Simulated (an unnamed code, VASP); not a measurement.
# AlAs: VASP beside the unnamed code

Aim: how closely do two programs agree when they are given the same cell, functional and k mesh? The cell is taken from a series of VASP runs on this material, whose earlier steps may have relaxed, scaled or displaced it; both programs get it as it stands.

Main program and level: unnamed code; plane waves, with VASP 6.6.1 beside it; relaxation of cell and atoms at PBEsol.

### Step 1. Set-up

Symmetry: F-43m, No. 216, cubic system. The conventional cell has a = 5.682 Å, b = 5.682 Å, c = 5.682 Å, α = 90.00°, β = 90.00°, γ = 90.00°. As has 4 Al at 2.46 Å nearest. Nearest to Al lie 4 As at 2.46 Å. Farther neighbours are not listed.

### Step 2. The unnamed code: relaxation of cell and atoms, PBEsol

The unnamed code runs on its default PAW (the set named soft_2) files.

The relaxed volume is the usual yardstick between codes: its relative difference is about their pressure difference at one cell divided by the bulk modulus.

input.yaml reads:

```yaml
crystal:
  lattice:
    - [0.0, 2.8408658369, 2.8408658369]
    - [2.8408658369, 0.0, 2.8408658369]
    - [2.8408658369, 2.8408658369, 0.0]
  atoms:
    - { symbol: As, position: [0.75, 0.75, 0.75] }
    - { symbol: Al, position: [0.0, 0.0, 0.0] }
hamiltonian:
  xc: pbesol
  pseudopotentials: { kind: paw }
kpoints:
  mp_grid: { grid: [8, 8, 8] }
scf:
  occupations: { method: gaussian, width: 0.03 }
relax:
  f_tol: 0.01
  max_steps: 60
  cell: { stress_tol: 0.05 }
output:
  forces: true
  stress: true
  write_density: true
  write_potential: true
  elf: true
  volumetric_format: npy
```

Started as:

```console
$ dft run input.yaml --threads 4 --pin off --max-ram 9216MiB --backend cpu --events-out ev --progress --plain --runs-dir out
```

Numbers of over 12 decimals in the logs are rounded to 6 here.

Log:

```text
Engine: dft, aarch64-unknown-linux-gnu
Pseudopotentials: kind: paw
Pseudopotential: As, paw, valence charge 15, recommended cutoff 420 eV (normal), As.paw
Pseudopotential: Al, paw, valence charge 3, recommended cutoff 420 eV (normal), Al.paw
Functional definition: PBEsol
  exchange = pbesol_x
  correlation = pbesol_c
Crystal: 2 atoms, lattice volume = 45.855 Å³
Basis set: ecut = 420 eV, 893 PW (Γ), exchange–correlation on 54×54×54 points (8 copies of the dense FFT grid, shifted against one another)
Bands: 13, of which v1, the nominal top of the filled ones, is band 9 counted from 1 (8 counted from 0)
Symmetry: 24 space group operations
Space group: F-43m (ITA 216), of the structure as read, at distance tolerance 3.6e-5 Å
k-points: 29 of 512 (time reversal used)
Non-local potential: As, projectors of the file, l = 0: 2, l = 1: 2, l = 2: 3, l = 3: 1
Non-local potential: Al, projectors of the file, l = 0: 2, l = 1: 2, l = 2: 1
PAW form: soft (Blöchl's): semilocal exchange-correlation on the pseudo side does not see the compensation charge
PAW frozen core: As, regenerated for the run's functional, and the local potential with it (the file was generated under x = pbe(κ = 0.804, μ = 0.219515), c = pbe(β = 0.066725))
PAW frozen core: Al, regenerated for the run's functional, and the local potential with it (the file was generated under x = pbe(κ = 0.804, μ = 0.219515), c = pbe(β = 0.066725))
PAW one-centre angular grid: As, 590 points (default); XC on 64 Gauss nodes
PAW one-centre angular grid: Al, 110 points (default); XC on 64 Gauss nodes
Initial density: superposition of atomic densities (neutral atoms: chi_scale 0, normalization atom), corrected by the library's trained network
Initial wavefunctions: pseudopotential atomic-orbital guess
Functional: x = pbesol(κ = 0.804, μ = 0.123457), c = pbesol(β = 0.046)
SCF iter   1: F=—  HF=-5338.443742 eV  |F-HF|=—  |Δ(HF+E_count)|=         —  Δρ=2.76e-3  dr2=6.16e-3  ethr=1.77e-3  ⟨swp⟩=5.8  Hψ=2325  notcnv=0
preconditioner: auto → none  [insulator: Δε(μ)=1.310 eV  Ē_g=9.799 eV  σ=0.030 eV  W_gap=1.00  n_scr=14 (ndim 8)  ℏωp=15.5 eV  f_vac=0.006  D(μ)=0.00/eV (n_scr^D=0)  ε∞_Penn≈3.5]
SCF iter   2: F=—  HF=-5338.441973 eV  |F-HF|=—  |Δ(HF+E_count)|=   1.77e-3  Δρ=1.10e-3  dr2=5.68e-4  ethr=3.42e-5  ⟨swp⟩=2.6  Hψ=829  notcnv=0
SCF iter   3: F=—  HF=-5338.441974 eV  |F-HF|=—  |Δ(HF+E_count)|=   8.83e-7  Δρ=3.48e-4  dr2=5.31e-5  ethr=3.15e-6  ⟨swp⟩=2.0  Hψ=495  notcnv=0
SCF iter   4: F=—  HF=-5338.441953 eV  |F-HF|=—  |Δ(HF+E_count)|=   2.11e-5  Δρ=8.21e-5  dr2=1.72e-6  ethr=2.95e-7  ⟨swp⟩=2.7  Hψ=587  notcnv=0
SCF iter   5: F=—  HF=-5338.441954 eV  |F-HF|=—  |Δ(HF+E_count)|=   8.21e-7  Δρ=1.01e-5  dr2=2.69e-8  ethr=9.55e-9  ⟨swp⟩=2.0  Hψ=621  notcnv=0
SCF iter   6: F=-5338.441953 eV  HF=-5338.441953 eV  |F-HF|=5.97e-9  |Δ(HF+E_count)|=   8.65e-8  Δρ=3.34e-6  dr2=3.32e-9  ethr=1.49e-10  ⟨swp⟩=7.0  Hψ=2039  notcnv=0
SCF 1 converged in 6 iterations: F = -5338.441953 eV  dr2 = 3.32e-9
  greatest PAW one-centre occupation: 0.999 electrons in one spin orbital (limit 2), on the As atom at site 0 (counted from 0), in its partial waves of l = 2
relax step   1: F+E_penalty+E_count = -5338.44195348 eV  Δ(F+E_penalty+E_count) = +0.000e0 eV  max|allowed force component| = 1.099e-16 eV/Å  Δτ_max = 0.0000 Å  P = -0.267 GPa  Ω = 45.855 Å³  (6 SCF iters, dr2 threshold 1.00e-7 eV, accepted)
[...]
relax step   2: F+E_penalty+E_count = -5338.44211972 eV  Δ(F+E_penalty+E_count) = -1.662e-4 eV  max|allowed force component| = 3.310e-17 eV/Å  Δτ_max = 0.0000 Å  P = -0.031 GPa  Ω = 45.704 Å³  energy of the carried Pulay correction = +2.577e-5 eV  (3 SCF iters, dr2 threshold 1.79e-7 eV, accepted)
[...]
relax step   3: F+E_penalty+E_count = -5338.44210366 eV  Δ(F+E_penalty+E_count) = +1.607e-5 eV  max|allowed force component| = 2.378e-17 eV/Å  Δτ_max = 0.0000 Å  P = -0.031 GPa  Ω = 45.704 Å³  stress off target by 3.14e-2 GPa  SCF on the basis re-selected at this cell (its energy is not comparable with the rows above)  (5 SCF iters)
basis re-selected at this cell: Δ(F+E_penalty+E_count) = +1.607e-5 eV, ΔP = -0.000 GPa vs the last step (what re-selecting the basis moved, of the pressure what is left beyond the Pulay correction that the steps carried, after the strain that the cell walked since its last selection, with what the two solves' SCF thresholds leave and, on support functions, any second-order correction that the steps lacked; it is no m [...]
SCF converged after 5 iterations
Free energy (F): -5338.442104 eV
Harris-Foulkes:  -5338.442104 eV  (|F-HF|=5.46e-12)
Internal energy: -5338.442104 eV  (E = F + TS)
E sigma→0 (E₀):  -5338.442104 eV
Fermi energy:    6.860139 eV
--- Per-component energies (eV) ---
  E_band       = -269.886094
  E_kinetic    = 126.519439
  E_local      = -2122.002517  (includes V_loc(G=0)·N_el)
  E_nonlocal   = -657.653709
  E_hartree    = 1132.445333
  E_xc         = -117.923000
  E_vxc        = -108.260068  (∫ρ·V_xc dr)
  E_paw        = -2248.247862  (= ΣΔE_a)
  E_vpaw       = 226.620098  (= ΣTr[D̂ρ^β])
  E_aug_tail   = 0.000005  (compensation charges beyond the density's cutoff)
  E_ewald      = -1452.565360
  E_core_change = 0.985568  (= ΣΔE_core)
  E_smearing   = -0.000000  (= −TS)
  E_closure    = -0.000000  (closes the sum)
  Σ components = -5338.442104   (vs F -5338.442104, Δ=0.00e0)
--- Forces (eV/Å), atoms counted from 1 ---
  atom   1  As     0.00000000     0.00000000    -0.00000000
  atom   2  Al     0.00000000     0.00000000     0.00000000
  max |Σ_I F_I| component: 4.96e-17 eV/Å
--- Stress (GPa, compression-positive) ---
       -0.031387      -0.000000       0.000000
       -0.000000      -0.031387       0.000000
        0.000000       0.000000      -0.031387
  P = ⅓ Tr σ = -0.0314 GPa (-0.314 kbar)
--- Band table (eV; the first three rows and the last of 29) ---
  k-point 0: bands = [... 5 lower, -5.6560, 6.1883, 6.1883, 6.1883, 8.0901, 10.4490, 10.4490, 10.4490]
  k-point 1: bands = [... 5 lower, -5.5045, 4.7456, 6.0286, 6.0286, 8.8704, 10.7286, 10.7286, 10.8200]
  k-point 2: bands = [... 5 lower, -5.0844, 2.7975, 5.7137, 5.7137, 8.7127, 11.0635, 11.0635, 12.5182]
  k-point 28: bands = [... 5 lower, -3.6815, 1.1302, 3.0116, 3.3656, 10.4212, 11.7711, 11.8112, 12.1633]
--- Relaxed structure (2 steps of the walk, 2 accepted, 1 SCFs on fresh bases) ---
  F+E_penalty+E_count = -5338.44210366 eV   max|allowed force component| = 2.378e-17 eV/Å   (the final SCF, on the basis selected at the relaxed cell)
  cell:  # Å, volume = 45.7037 Å³
    - [0, 2.837747, 2.837747]
    - [2.837747, 0, 2.837747]
    - [2.837747, 2.837747, 0]
  atoms:
    - { symbol: As, position: [0.750000, 0.750000, 0.750000] }
    - { symbol: Al, position: [0, 0, 0] }
```

Wall time 2.8 s (4 threads of Arm Neoverse N1, shared host); peak memory 0.33 GiB.

### Step 3. VASP: relaxation of cell and atoms, PBEsol

The same cell, functional, mesh and smearing now go to VASP, with its own data sets and cutoff.

Lines of VASP's logs that name or quote its potential files are left out.

INCAR reads:

```
SYSTEM = AlAs
PREC = Accurate
ENCUT = 520
EDIFF = 1E-07
NELM = 100
ISMEAR = 0
SIGMA = 0.03
LREAL = .FALSE.
ALGO = Normal
GGA = PS
NBANDS = 10
LORBIT = 11
LWAVE = .FALSE.
LCHARG = .FALSE.
KPAR = 4
IBRION = 2
NSW = 50
ISIF = 3
EDIFFG = -0.005
LASPH = .TRUE.
```

POSCAR reads:

```
AlAs
1.0
    0.0000000000      2.8408658369      2.8408658369
    2.8408658369      0.0000000000      2.8408658369
    2.8408658369      2.8408658369      0.0000000000
As Al
1 1
Direct
    0.7500000000      0.7500000000      0.7500000000
    0.0000000000      0.0000000000      0.0000000000
```

KPOINTS reads:

```
Automatic mesh
0
Gamma
8 8 8
0 0 0
```

Potentials, in the order of the species: As and Al (PBE family, release 64).

Started as:

```console
$ mpirun -np 4 vasp_std
```

Log:

```text
[banner, memory and clock lines left out]
running    4 mpi-ranks, on    1 nodes
 distrk:  each k-point on    1 cores,    4 groups
 distr:  one band on    1 cores,    1 groups

 POSCAR found type information on POSCAR AsAl
 POSCAR found :  2 types and       2 ions
|                                                                             |
|               ----> ADVICE to this user running VASP <----                  |
|                                                                             |
|     You enforced a specific xc type in the INCAR file but a different       |
|     [... a line on the potential file left out ...]
|     I HOPE YOU KNOW WHAT YOU ARE DOING!                                     |
|                                                                             |

 LDA part: xc-table for (Slater+PW92), standard interpolation
 POSCAR, INCAR and KPOINTS ok, starting setup
 FFT: planning ... GRIDC
 FFT: planning ... GRID_SOFT
 FFT: planning ... GRID
 WAVECAR not read
 entering main loop
       N       E                     dE             d eps       ncg     rms          rms(c)
DAV:   1     0.142264535614E+02    0.14226E+02   -0.30892E+03   580   0.609E+02
DAV:   2    -0.939821869205E+01   -0.23625E+02   -0.22719E+02   784   0.880E+01
DAV:   3    -0.103226963836E+02   -0.92448E+00   -0.92309E+00   710   0.189E+01
DAV:   4    -0.103299916764E+02   -0.72953E-02   -0.72948E-02   720   0.198E+00
DAV:   5    -0.103301101853E+02   -0.11851E-03   -0.11851E-03   676   0.236E-01    0.324E+00
DAV:   6    -0.101126381338E+02    0.21747E+00   -0.36640E-01   624   0.232E+00    0.184E+00
DAV:   7    -0.100665702557E+02    0.46068E-01   -0.17546E-01   690   0.172E+00    0.650E-01
DAV:   8    -0.100647954831E+02    0.17748E-02   -0.11010E-02   624   0.524E-01    0.911E-02
DAV:   9    -0.100648214133E+02   -0.25930E-04   -0.48503E-04   652   0.129E-01    0.469E-02
DAV:  10    -0.100648707149E+02   -0.49302E-04   -0.62822E-05   658   0.468E-02    0.553E-03
DAV:  11    -0.100648721491E+02   -0.14342E-05   -0.50854E-06   704   0.114E-02    0.524E-03
DAV:  12    -0.100648720844E+02    0.64702E-07   -0.16843E-06   638   0.582E-03    0.319E-03
DAV:  13    -0.100648720932E+02   -0.87983E-08   -0.17380E-07   384   0.201E-03
   1 F= -.10064872E+02 E0= -.10064872E+02  d E =-.100649E+02
 curvature:   0.00 expect dE= 0.000E+00 dE for cont linesearch  0.000E+00
 trial: gam= 0.00000 g(F)=  0.632E-47 g(S)=  0.151E-08 ort = 0.000E+00 (trialstep = 0.100E+01)
 search vector abs. value=  0.161E-08
 reached required accuracy - stopping structural energy minimisation
```

Parts of OUTCAR (step 3):

```text
ion  position               nearest neighbor table
   1  0.750  0.750  0.750-   2 2.46   2 2.46   2 2.46   2 2.46
   2  0.000  0.000  0.000-   1 2.46   1 2.46   1 2.46   1 2.46

  LATTYP: Found a face centered cubic cell.
 ALAT       =     5.6817316738

 Subroutine GETGRP returns: Found 24 space group operations
 (whereof 24 operations were pure point group operations)

The static configuration has the point symmetry T_d .

 Found     29 irreducible k-points:

   k-points           NKPTS =     29   k-points in BZ     NKDIM =     29   number of bands    NBANDS=     10

   dimension x,y,z NGX =    30 NGY =   30 NGZ =   30
   dimension x,y,z NGXF=    60 NGYF=   60 NGZF=   60

   ENCUT  =  520.0 eV  38.22 Ry    6.18 a.u.   7.47  7.47  7.47*2*pi/ulx,y,z

   NELECT =       8.0000    total number of electrons

 k-points in reciprocal lattice and weights: Automatic mesh
   0.00000000  0.00000000  0.00000000       0.002
   0.12500000  0.00000000  0.00000000       0.016
   0.25000000  0.00000000  0.00000000       0.016
   0.37500000  0.00000000  0.00000000       0.016
   0.50000000  0.00000000  0.00000000       0.008
   0.12500000  0.12500000  0.00000000       0.012
   0.25000000  0.12500000  0.00000000       0.047
   0.37500000  0.12500000  0.00000000       0.047
   0.50000000  0.12500000  0.00000000       0.047
[...]
-0.37500000  0.50000000  0.12500000       0.023
  -0.25000000  0.50000000  0.25000000       0.012

 average (electrostatic) potential at core
       1 -49.5133       2 -76.0524

 E-fermi :   3.8701

 k-point     1 :       0.0000    0.0000    0.0000
  band No.  band energies     occupation
      1      -8.1166      2.00000
      2       3.7086      2.00000
      3       3.7086      2.00000
      4       3.7086      2.00000
      5       5.6021      0.00000
      6       7.9528      0.00000
      7       7.9528      0.00000
      8       7.9528      0.00000
      9      12.3589      0.00000
    ...

 k-point     2 :       0.1250    0.0000    0.0000
  band No.  band energies     occupation
      1      -7.9654      2.00000
      2       2.2656      2.00000
      3       3.5486      2.00000
      4       3.5486      2.00000
      5       6.3804      0.00000
      6       8.2324      0.00000
      7       8.2324      0.00000
      8       8.3254      0.00000
      9      12.0543      0.00000
    ...

 k-point     3 :       0.2500    0.0000    0.0000
  band No.  band energies     occupation
      1      -7.5458      2.00000
      2       0.3185      2.00000
      3       3.2334      2.00000
      4       3.2334      2.00000
      5       6.2206      0.00000
      6       8.5679      0.00000
      7       8.5679      0.00000
      8      10.0233      0.00000
      9      11.9428      0.00000
    ...

  Total        0.0001444      0.0001444      0.0001444      0.0000000      0.0000000     -0.0000000
  in kB        0.0050453      0.0050453      0.0050453      0.0000000      0.0000000     -0.0000000
  external PRESSURE =       0.0050453 kB  Pullay stress =       0.0000000 kB

  energy-cutoff  :      520.00
  volume of cell :       45.85
      direct lattice vectors                 reciprocal lattice vectors
     0.000000000  2.840865837  2.840865837    -0.176002680  0.176002680  0.176002680
     2.840865837  0.000000000  2.840865837     0.176002680 -0.176002680  0.176002680
     2.840865837  2.840865837  0.000000000     0.176002680  0.176002680 -0.176002680

 POSITION                                       TOTAL-FORCE (eV/Angst)
 -----------------------------------------------------------------------------------
      4.26130      4.26130      4.26130        -0.000000     -0.000000     -0.000000
      0.00000      0.00000      0.00000         0.000000      0.000000      0.000000
 -----------------------------------------------------------------------------------
    total drift:                                0.000000      0.000000      0.000000

  FREE ENERGIE OF THE ION-ELECTRON SYSTEM (eV)
  ---------------------------------------------------
  free  energy   TOTEN  =       -10.0648720932 eV

  energy  without entropy=      -10.0648720932  energy(sigma->0) =      -10.06487209

 reached required accuracy - stopping structural energy minimisation

 total charge
# of ion       s       p       d       tot
------------------------------------------
    1        1.197   1.674   0.024   2.895
    2        0.402   0.364   0.000   0.766
--------------------------------------------------
tot          1.600   2.038   0.024   3.661

[... 3 further parts left out ...]
```

CONTCAR:

```
AlAs
   1.00000000000000
     0.0000000000000000    2.8408658368999999    2.8408658368999999
     2.8408658368999999    0.0000000000000000    2.8408658368999999
     2.8408658368999999    2.8408658368999999    0.0000000000000000
  As              Al
     1     1
Direct
     0.7500000000000000    0.7500000000000000    0.7500000000000000
     0.0000000000000000    0.0000000000000000    0.0000000000000000
```

### Step 4. Side by side

Known differences besides the potentials themselves: both relaxations stop at a tolerance, which leaves soft axes loose, and VASP keeps its plane-wave basis; the data sets hold 18 valence electrons in the unnamed code (default PAW (the set named soft_2) files) and 8 in VASP; the cutoff is 420 eV in the unnamed code and 520 eV in VASP; the unnamed code makes its cores anew for this functional, VASP keeps those of its PBE data sets; the unnamed code adds a Pulay correction to the stress that steers its cell, VASP none. Total energies have different zeros and are not compared.

Compared:

| quantity | unnamed code | VASP | difference |
| --- | --- | --- | --- |
| volume (Å³) | 45.70 | 45.85 | -0.33 % |
| edge a after relaxation, in the typed setting (Å) | 4.013 | 4.018 | -0.11 % |

The walks stopped with -0.03 GPa left in the unnamed code and 0.00 GPa in VASP; each walk ends within a tolerance, so the volume difference is uncertain by about these residues over the bulk modulus, most in soft cells.

### Step 5. Summary of results

| Item | Value |
| --- | --- |
| difference in volume (relaxation of cell and atoms, PBEsol) | -0.33 % |

The difference in volume is -0.33 % (relaxation of cell and atoms, PBEsol), within the 1.2 % picked in this series as the mark of a large difference, as far as the stopping tolerances let one tell. Such differences can come from data sets, numerical settings and the points named under the comparisons, not from the functional's error against experiment.

[Lines on the potential files, build, host, timing and source positions are cut from VASP's logs without a mark.]

[Logs are printed without paths, hosts, clocks, repeated set-up lines and the standing remarks that a program may print on its own settings, such as how far it seeks lower states.]

[Hosts, paths, dates, database ids (printed as entryN), source tags and the programs' standing remarks are cut or masked in the printed files.]
